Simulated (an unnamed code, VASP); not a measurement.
**Cross-check of Si2Ni between VASP and the unnamed code**

Aim: how closely do two programs agree when they are given the same cell, functional and k mesh? The cell is taken from a series of runs on this material, whose earlier steps may have relaxed, scaled, displaced or heated it; both programs get it as it stands.

Program: the unnamed code. Level of theory: plane waves, with VASP 6.6.1 beside it; PBEsol. Results are calculated unless marked as measured.

## (1) The starting structure

The structure is tetragonal, space group I4/mmm (No. 139). Conventional cell: a = 3.963 Å, b = 3.963 Å, c = 5.114 Å, α = 90.00°, β = 90.00°, γ = 90.00°. Nearest to Si lie 4 Ni at 2.36 Å and 2 Si at 2.56 Å. Nearest to Ni lie 8 Si at 2.36 Å. Farther neighbours are not listed.

Structure file:

```cif
data_structure
_symmetry_space_group_name_H-M 'I4/mmm'
_symmetry_Int_Tables_number 139
_cell_length_a 3.9635
_cell_length_b 3.9635
_cell_length_c 5.1137
_cell_angle_alpha 90.000
_cell_angle_beta 90.000
_cell_angle_gamma 90.000
_cell_volume 80.33
loop_
_atom_site_label
_atom_site_type_symbol
_atom_site_symmetry_multiplicity
_atom_site_Wyckoff_symbol
_atom_site_fract_x
_atom_site_fract_y
_atom_site_fract_z
_atom_site_occupancy
Si1 Si 4 d 0.00000 0.50000 0.25000 1
Ni1 Ni 2 a 0.00000 0.00000 0.00000 1
```

## (2) VASP: zone-centre phonons, PBEsol

Second derivatives magnify differences that forces hide, and they need a tight electronic threshold.

Lines of VASP's logs that name or quote its potential files are left out.

INCAR

```
SYSTEM = Si2Ni
PREC = Accurate
ENCUT = 600
EDIFF = 1E-08
NELM = 120
ISMEAR = 1
SIGMA = 0.2
LREAL = .FALSE.
ALGO = Normal
GGA = PS
NBANDS = 15
LASPH = .TRUE.
LORBIT = 11
LWAVE = .FALSE.
LCHARG = .FALSE.
ISIF = 2
IBRION = 8
GGA_COMPAT = .FALSE.
KPAR = 2
```

POSCAR

```
Si2Ni
1.0
    0.0000000000      2.8025854457      2.5568463513
    2.8025854457      0.0000000000      2.5568463513
    2.8025854457      2.8025854457      0.0000000000
Si Ni
2 1
Direct
    0.2500000000      0.2500000000      0.2500000000
    0.7500000000      0.7500000000      0.7500000000
    0.0000000000      0.0000000000      0.0000000000
```

KPOINTS

```
Automatic mesh
0
Gamma
16 16 16
0 0 0
```

The projector-augmented-wave data sets are Si and Ni (PBE family, release 64).

Launch:

```
$ mpirun -np 2 vasp_std
```

Numbers of over 12 decimals in the logs are rounded to 6 here.

Log:

```text
[banner, memory and clock lines left out]
running    2 mpi-ranks, on    1 nodes
 distrk:  each k-point on    1 cores,    2 groups
 distr:  one band on    1 cores,    1 groups

 POSCAR found type information on POSCAR SiNi
 POSCAR found :  2 types and       3 ions
|                                                                             |
|               ----> ADVICE to this user running VASP <----                  |
|                                                                             |
|     You enforced a specific xc type in the INCAR file but a different       |
|     [... a line on the potential file left out ...]
|     I HOPE YOU KNOW WHAT YOU ARE DOING!                                     |
|                                                                             |

 LDA part: xc-table for (Slater+PW92), standard interpolation
 POSCAR, INCAR and KPOINTS ok, starting setup
 FFT: planning ... GRIDC
 FFT: planning ... GRID_SOFT
 FFT: planning ... GRID
 WAVECAR not read
 entering main loop
       N       E                     dE             d eps       ncg     rms          rms(c)
DAV:   1     0.703232836840E+02    0.70323E+02   -0.86013E+03 10502   0.137E+03
DAV:   2    -0.171316415718E+02   -0.87455E+02   -0.80854E+02 11198   0.239E+02
DAV:   3    -0.211121734034E+02   -0.39805E+01   -0.38794E+01 13861   0.554E+01
DAV:   4    -0.211805771736E+02   -0.68404E-01   -0.68339E-01 12231   0.673E+00
DAV:   5    -0.211823323531E+02   -0.17552E-02   -0.17550E-02 14126   0.117E+00    0.171E+01
DAV:   6    -0.265968152658E+02   -0.54145E+01   -0.49377E+01 11237   0.169E+02    0.266E+01
DAV:   7    -0.191180439563E+02    0.74788E+01   -0.14738E+01 13025   0.104E+02    0.432E+00
DAV:   8    -0.189731752926E+02    0.14487E+00   -0.21178E+00 15199   0.238E+01    0.259E+00
DAV:   9    -0.189320779774E+02    0.41097E-01   -0.27547E-01 13448   0.913E+00    0.696E-01
DAV:  10    -0.189291960470E+02    0.28819E-02   -0.99199E-03 14791   0.204E+00    0.315E-01
DAV:  11    -0.189289403969E+02    0.25565E-03   -0.11817E-03 16405   0.400E-01    0.538E-02
DAV:  12    -0.189289582972E+02   -0.17900E-04   -0.54860E-05 13213   0.929E-02    0.267E-02
DAV:  13    -0.189289524841E+02    0.58131E-05   -0.15730E-05 14036   0.995E-02    0.596E-03
DAV:  14    -0.189289524743E+02    0.97625E-08   -0.15757E-06 12535   0.913E-03    0.314E-03
DAV:  15    -0.189289524535E+02    0.20828E-07   -0.26252E-07 14827   0.119E-02    0.461E-04
DAV:  16    -0.189289524938E+02   -0.40316E-07   -0.29407E-08 11366   0.123E-03    0.209E-04
DAV:  17    -0.189289524974E+02   -0.35777E-08   -0.22040E-10  7461   0.164E-04
   1 F= -.18928952E+02 E0= -.18928800E+02  d E =-.456962E-03
 Linear response reoptimize wavefunctions to high precision
DAV:   1    -0.189289525062E+02   -0.88414E-08   -0.34451E-10  8028   0.469E-04
DAV:   2    -0.189289525062E+02    0.18872E-10   -0.13120E-10  6558   0.904E-05
 Linear response DOF=           4
 Linear response progress:
  Degree of freedom:   1/  4
       N       E                     dE             d eps       ncg     rms          rms(c)
RMM:   1    -0.200370912015E-01   -0.20037E-01    0.24574E-02 82562   0.119E+00
RMM:   2    -0.174002882794E-01    0.26368E-02   -0.95651E-04 48975   0.523E-01    0.845E-02
RMM:   3    -0.175750161071E-01   -0.17473E-03   -0.44107E-04 55344   0.148E-01    0.469E-02
RMM:   4    -0.177085465179E-01   -0.13353E-03   -0.53548E-05 52045   0.558E-02    0.758E-03
RMM:   5    -0.176983773194E-01    0.10169E-04   -0.37331E-06 57231   0.146E-02    0.468E-03
RMM:   6    -0.176816352593E-01    0.16742E-04   -0.72319E-07 57778   0.580E-03    0.780E-04
RMM:   7    -0.176845638227E-01   -0.29286E-05    0.19622E-08 52800   0.250E-03    0.718E-04
RMM:   8    -0.176862258852E-01   -0.16621E-05   -0.12709E-08 53068   0.129E-03    0.351E-04
RMM:   9    -0.176849969460E-01    0.12289E-05   -0.80580E-09 57637   0.422E-04    0.378E-05
RMM:  10    -0.176850189538E-01   -0.22008E-07   -0.20499E-10 59759   0.111E-04    0.150E-05
RMM:  11    -0.176850002149E-01    0.18739E-07   -0.13526E-09 59711   0.370E-05    0.584E-06
RMM:  12    -0.176849991409E-01    0.10740E-08   -0.17326E-09 60769   0.160E-05    0.189E-06
 first order change of Fermi-energy  -0.30977E-04
 force on displaced ion       1 direction 1 :  -6.253  -0.000   0.000
 Linear response progress:
  Degree of freedom:   2/  4
       N       E                     dE             d eps       ncg     rms          rms(c)
RMM:   1    -0.199077304746E-01   -0.19908E-01    0.43676E-02 47113   0.119E+00
RMM:   2    -0.178904078408E-01    0.20173E-02   -0.97834E-04 27570   0.500E-01    0.101E-01
RMM:   3    -0.180512831993E-01   -0.16088E-03   -0.39648E-04 30947   0.139E-01    0.531E-02
RMM:   4    -0.182016381158E-01   -0.15035E-03   -0.64975E-05 30305   0.545E-02    0.938E-03
RMM:   5    -0.181911475804E-01    0.10491E-04   -0.38176E-06 32172   0.143E-02    0.439E-03
RMM:   6    -0.181858123530E-01    0.53352E-05   -0.48255E-07 29764   0.643E-03    0.227E-03
RMM:   7    -0.181861236808E-01   -0.31133E-06   -0.33753E-08 27613   0.423E-03    0.772E-04
RMM:   8    -0.181877906245E-01   -0.16669E-05   -0.22713E-08 32834   0.100E-03    0.345E-04
RMM:   9    -0.181875543099E-01    0.23631E-06   -0.17795E-09 32667   0.316E-04    0.952E-05
RMM:  10    -0.181874303482E-01    0.12396E-06    0.24836E-09 33362   0.114E-04    0.282E-05
RMM:  11    -0.181873584854E-01    0.71863E-07    0.27194E-09 30526   0.631E-05    0.538E-06
RMM:  12    -0.181873677390E-01   -0.92536E-08    0.28226E-09 33810   0.238E-05    0.200E-06
 first order change of Fermi-energy  -0.17769E-04
 force on displaced ion       1 direction 3 :   0.000   0.000 -10.244
 Linear response progress:
  Degree of freedom:   3/  4
       N       E                     dE             d eps       ncg     rms          rms(c)
RMM:   1    -0.192588935145E+00   -0.19259E+00   -0.11553E-01 29395   0.255E+00
RMM:   2    -0.187991532732E+00    0.45974E-02   -0.25214E-03 26557   0.619E-01    0.197E-01
RMM:   3    -0.187846116229E+00    0.14542E-03   -0.32431E-04 29479   0.135E-01    0.116E-01
RMM:   4    -0.188413114685E+00   -0.56700E-03   -0.35185E-04 30881   0.131E-01    0.778E-03
RMM:   5    -0.188377448171E+00    0.35667E-04   -0.60670E-06 31701   0.243E-02    0.434E-03
RMM:   6    -0.188369081824E+00    0.83663E-05   -0.59151E-07 31783   0.680E-03    0.225E-03
RMM:   7    -0.188365007415E+00    0.40744E-05   -0.11027E-07 27837   0.398E-03    0.724E-04
RMM:   8    -0.188358025172E+00    0.69822E-05   -0.22224E-08 32864   0.110E-03    0.241E-04
RMM:   9    -0.188356321202E+00    0.17040E-05   -0.20632E-09 29368   0.421E-04    0.818E-05
RMM:  10    -0.188355967323E+00    0.35388E-06   -0.10936E-09 30450   0.237E-04    0.379E-05
RMM:  11    -0.188355850063E+00    0.11726E-06   -0.99738E-10 33522   0.929E-05    0.658E-06
RMM:  12    -0.188355845889E+00    0.41742E-08   -0.40605E-10 34214   0.302E-05    0.545E-06
 first order change of Fermi-energy  -0.76405E-04
 force on displaced ion       3 direction 1 :  -9.211   0.000   0.000
 Linear response progress:
  Degree of freedom:   4/  4
       N       E                     dE             d eps       ncg     rms          rms(c)
RMM:   1    -0.190735692233E+00   -0.19074E+00   -0.10859E-01 16599   0.251E+00
RMM:   2    -0.187490522263E+00    0.32452E-02   -0.22775E-03 14927   0.593E-01    0.195E-01
RMM:   3    -0.187364096850E+00    0.12643E-03   -0.29589E-04 16437   0.130E-01    0.115E-01
RMM:   4    -0.187988574013E+00   -0.62448E-03   -0.34595E-04 17192   0.131E-01    0.741E-03
RMM:   5    -0.187947499204E+00    0.41075E-04   -0.60441E-06 17767   0.249E-02    0.596E-03
RMM:   6    -0.187938106620E+00    0.93926E-05   -0.68014E-07 15537   0.951E-03    0.362E-03
RMM:   7    -0.187915020177E+00    0.23086E-04   -0.27014E-07 18070   0.438E-03    0.457E-04
RMM:   8    -0.187911976637E+00    0.30435E-05   -0.92035E-09 18354   0.911E-04    0.235E-04
RMM:   9    -0.187909243211E+00    0.27334E-05   -0.12358E-09 17405   0.280E-04    0.390E-05
RMM:  10    -0.187908934007E+00    0.30920E-06   -0.67463E-10 18766   0.100E-04    0.123E-05
RMM:  11    -0.187908922568E+00    0.11439E-07   -0.79444E-10 18584   0.439E-05    0.400E-06
RMM:  12    -0.187908899568E+00    0.23000E-07   -0.94275E-10 19019   0.233E-05    0.154E-06
RMM:  13    -0.187908898559E+00    0.10095E-08   -0.10797E-09 18741   0.168E-05    0.320E-07
 first order change of Fermi-energy  -0.77929E-03
 force on displaced ion       3 direction 3 :   0.000   0.000  -8.634
 Linear response finished
```

From OUTCAR (step 2):

```text
ion  position               nearest neighbor table
   1  0.250  0.250  0.250-   3 2.36   3 2.36   3 2.36   3 2.36   2 2.56   2 2.56   2 2.80   2 2.80
                             2 2.80   2 2.80
   2  0.750  0.750  0.750-   3 2.36   3 2.36   3 2.36   3 2.36   1 2.56   1 2.56   1 2.80   1 2.80
                             1 2.80   1 2.80
   3  0.000  0.000  0.000-   2 2.36   2 2.36   2 2.36   1 2.36   2 2.36   1 2.36   1 2.36   1 2.36

  LATTYP: Found a body centered tetragonal cell.
 ALAT       =     3.9634543470
 C/A-ratio  =     1.2902110772

 Subroutine GETGRP returns: Found 16 space group operations
 (whereof 16 operations were pure point group operations)

The static configuration has the point symmetry D_4h.

 Found    349 irreducible k-points:

   k-points           NKPTS =    349   k-points in BZ     NKDIM =    349   number of bands    NBANDS=     15

   dimension x,y,z NGX =    30 NGY =   30 NGZ =   32
   dimension x,y,z NGXF=    60 NGYF=   60 NGZF=   64

   ENCUT  =  600.0 eV  44.10 Ry    6.64 a.u.   7.58  7.58  7.92*2*pi/ulx,y,z

   NELECT =      18.0000    total number of electrons

 k-points in reciprocal lattice and weights: Automatic mesh
   0.00000000  0.00000000  0.00000000       0.000
   0.06250000 -0.00000000  0.00000000       0.002
   0.12500000 -0.00000000  0.00000000       0.002
   0.18750000 -0.00000000  0.00000000       0.002
   0.25000000 -0.00000000  0.00000000       0.002
   0.31250000 -0.00000000  0.00000000       0.002
   0.37500000 -0.00000000  0.00000000       0.002
   0.43750000 -0.00000000  0.00000000       0.002
   0.50000000 -0.00000000  0.00000000       0.001
[...]
-0.31250000  0.18750000  0.50000000       0.001
  -0.25000000  0.25000000  0.50000000       0.000

 average (electrostatic) potential at core
       1 -79.8958       2 -79.8958       3 -82.3041

  Total       -1.4100921     -1.4100921      0.0237648      0.0000000      0.0000000      0.0000000
  in kB      -56.2478216    -56.2478216      0.9479667      0.0000000      0.0000000      0.0000000
  external PRESSURE =     -37.1825588 kB  Pullay stress =       0.0000000 kB

  energy-cutoff  :      600.00
  volume of cell :       40.17
      direct lattice vectors                 reciprocal lattice vectors
     0.000000000  2.802585446  2.556846351    -0.178406693  0.178406693  0.195553401
     2.802585446  0.000000000  2.556846351     0.178406693 -0.178406693  0.195553401
     2.802585446  2.802585446  0.000000000     0.178406693  0.178406693 -0.195553401

 POSITION                                       TOTAL-FORCE (eV/Angst)
 -----------------------------------------------------------------------------------
      1.40129      1.40129      1.27842         0.000000     -0.000000      0.000000
      4.20388      4.20388      3.83527         0.000000     -0.000000     -0.000000
      0.00000      0.00000      0.00000        -0.000000      0.000000      0.000000
 -----------------------------------------------------------------------------------
    total drift:                                0.000000     -0.000000     -0.000000

 Eigenvectors and eigenvalues of the dynamical matrix
 ----------------------------------------------------

   1 f  =   11.863268 THz    74.539112 2PiTHz  395.716029 cm-1    49.062513 meV
             X         Y         Z           dx          dy          dz
      1.401293  1.401293  1.278423     0.000000   -0.000000    0.707107
      4.203878  4.203878  3.835270     0.000000   -0.000000   -0.707107
      0.000000  0.000000  0.000000    -0.000000   -0.000000    0.000000

   2 f  =    8.860478 THz    55.672023 2PiTHz  295.553721 cm-1    36.643975 meV
             X         Y         Z           dx          dy          dz
      1.401293  1.401293  1.278423    -0.505681   -0.000000    0.000000
      4.203878  4.203878  3.835270    -0.505681    0.000000   -0.000000
      0.000000  0.000000  0.000000     0.698980   -0.000000    0.000000

   3 f  =    8.860478 THz    55.672023 2PiTHz  295.553721 cm-1    36.643975 meV
             X         Y         Z           dx          dy          dz
      1.401293  1.401293  1.278423     0.000000   -0.505681   -0.000000
      4.203878  4.203878  3.835270     0.000000   -0.505681   -0.000000
      0.000000  0.000000  0.000000    -0.000000    0.698980    0.000000

   4 f  =    8.573889 THz    53.871332 2PiTHz  285.994146 cm-1    35.458739 meV
             X         Y         Z           dx          dy          dz
      1.401293  1.401293  1.278423    -0.000000    0.000000   -0.505425
      4.203878  4.203878  3.835270    -0.000000    0.000000   -0.505425
      0.000000  0.000000  0.000000     0.000000   -0.000000    0.699350

   5 f  =    8.287724 THz    52.073307 2PiTHz  276.448722 cm-1    34.275258 meV
             X         Y         Z           dx          dy          dz
      1.401293  1.401293  1.278423    -0.335601    0.622392   -0.000000
      4.203878  4.203878  3.835270     0.335601   -0.622392    0.000000
      0.000000  0.000000  0.000000     0.000000   -0.000000    0.000000

   6 f  =    8.287724 THz    52.073307 2PiTHz  276.448722 cm-1    34.275258 meV
             X         Y         Z           dx          dy          dz
      1.401293  1.401293  1.278423    -0.622392   -0.335601   -0.000000
      4.203878  4.203878  3.835270     0.622392    0.335601    0.000000
      0.000000  0.000000  0.000000     0.000000    0.000000    0.000000

   7 f/i=    0.000518 THz     0.003257 2PiTHz    0.017289 cm-1     0.002144 meV
             X         Y         Z           dx          dy          dz
      1.401293  1.401293  1.278423    -0.000000   -0.000000    0.494515
      4.203878  4.203878  3.835270    -0.000000   -0.000000    0.494515
      0.000000  0.000000  0.000000    -0.000000   -0.000000    0.714779

   8 f/i=    0.004047 THz     0.025429 2PiTHz    0.135000 cm-1     0.016738 meV
             X         Y         Z           dx          dy          dz
      1.401293  1.401293  1.278423    -0.000000   -0.494254   -0.000000
      4.203878  4.203878  3.835270    -0.000000   -0.494254   -0.000000
      0.000000  0.000000  0.000000    -0.000000   -0.715141   -0.000000

   9 f/i=    0.004047 THz     0.025429 2PiTHz    0.135000 cm-1     0.016738 meV
             X         Y         Z           dx          dy          dz
      1.401293  1.401293  1.278423    -0.494254    0.000000   -0.000000
      4.203878  4.203878  3.835270    -0.494254    0.000000    0.000000
      0.000000  0.000000  0.000000    -0.715141    0.000000    0.000000

 ELASTIC MODULI CONTR FROM IONIC RELAXATION (kBar)
 Direction    XX          YY          ZZ          XY          YZ          ZX
 --------------------------------------------------------------------------------
 XX           0.0000      0.0000      0.0000      0.0000      0.0000      0.0000
 YY           0.0000      0.0000      0.0000      0.0000      0.0000      0.0000
 ZZ           0.0000      0.0000      0.0000      0.0000      0.0000      0.0000
 XY           0.0000      0.0000      0.0000   -314.2544      0.0000      0.0000
 YZ           0.0000      0.0000      0.0000      0.0000   -323.1815     -0.0000
 ZX           0.0000      0.0000      0.0000      0.0000     -0.0000   -325.7170
 --------------------------------------------------------------------------------
```

This run has no spin polarisation, so a moment on Ni, if there is one, isn't seen.

(Continued in part 2 of 2.)

[Lines on the potential files, build, host, timing and source positions are cut from VASP's logs without a mark.]

[Logs are printed without paths, hosts, clocks, repeated set-up lines and the standing remarks that a program may print on its own settings, such as how far it seeks lower states.]

[Hosts, paths, dates, database ids (printed as entryN), source tags and the programs' standing remarks are cut or masked in the printed files.]

[VASP runs that did not converge can be left out without a line of their own.]
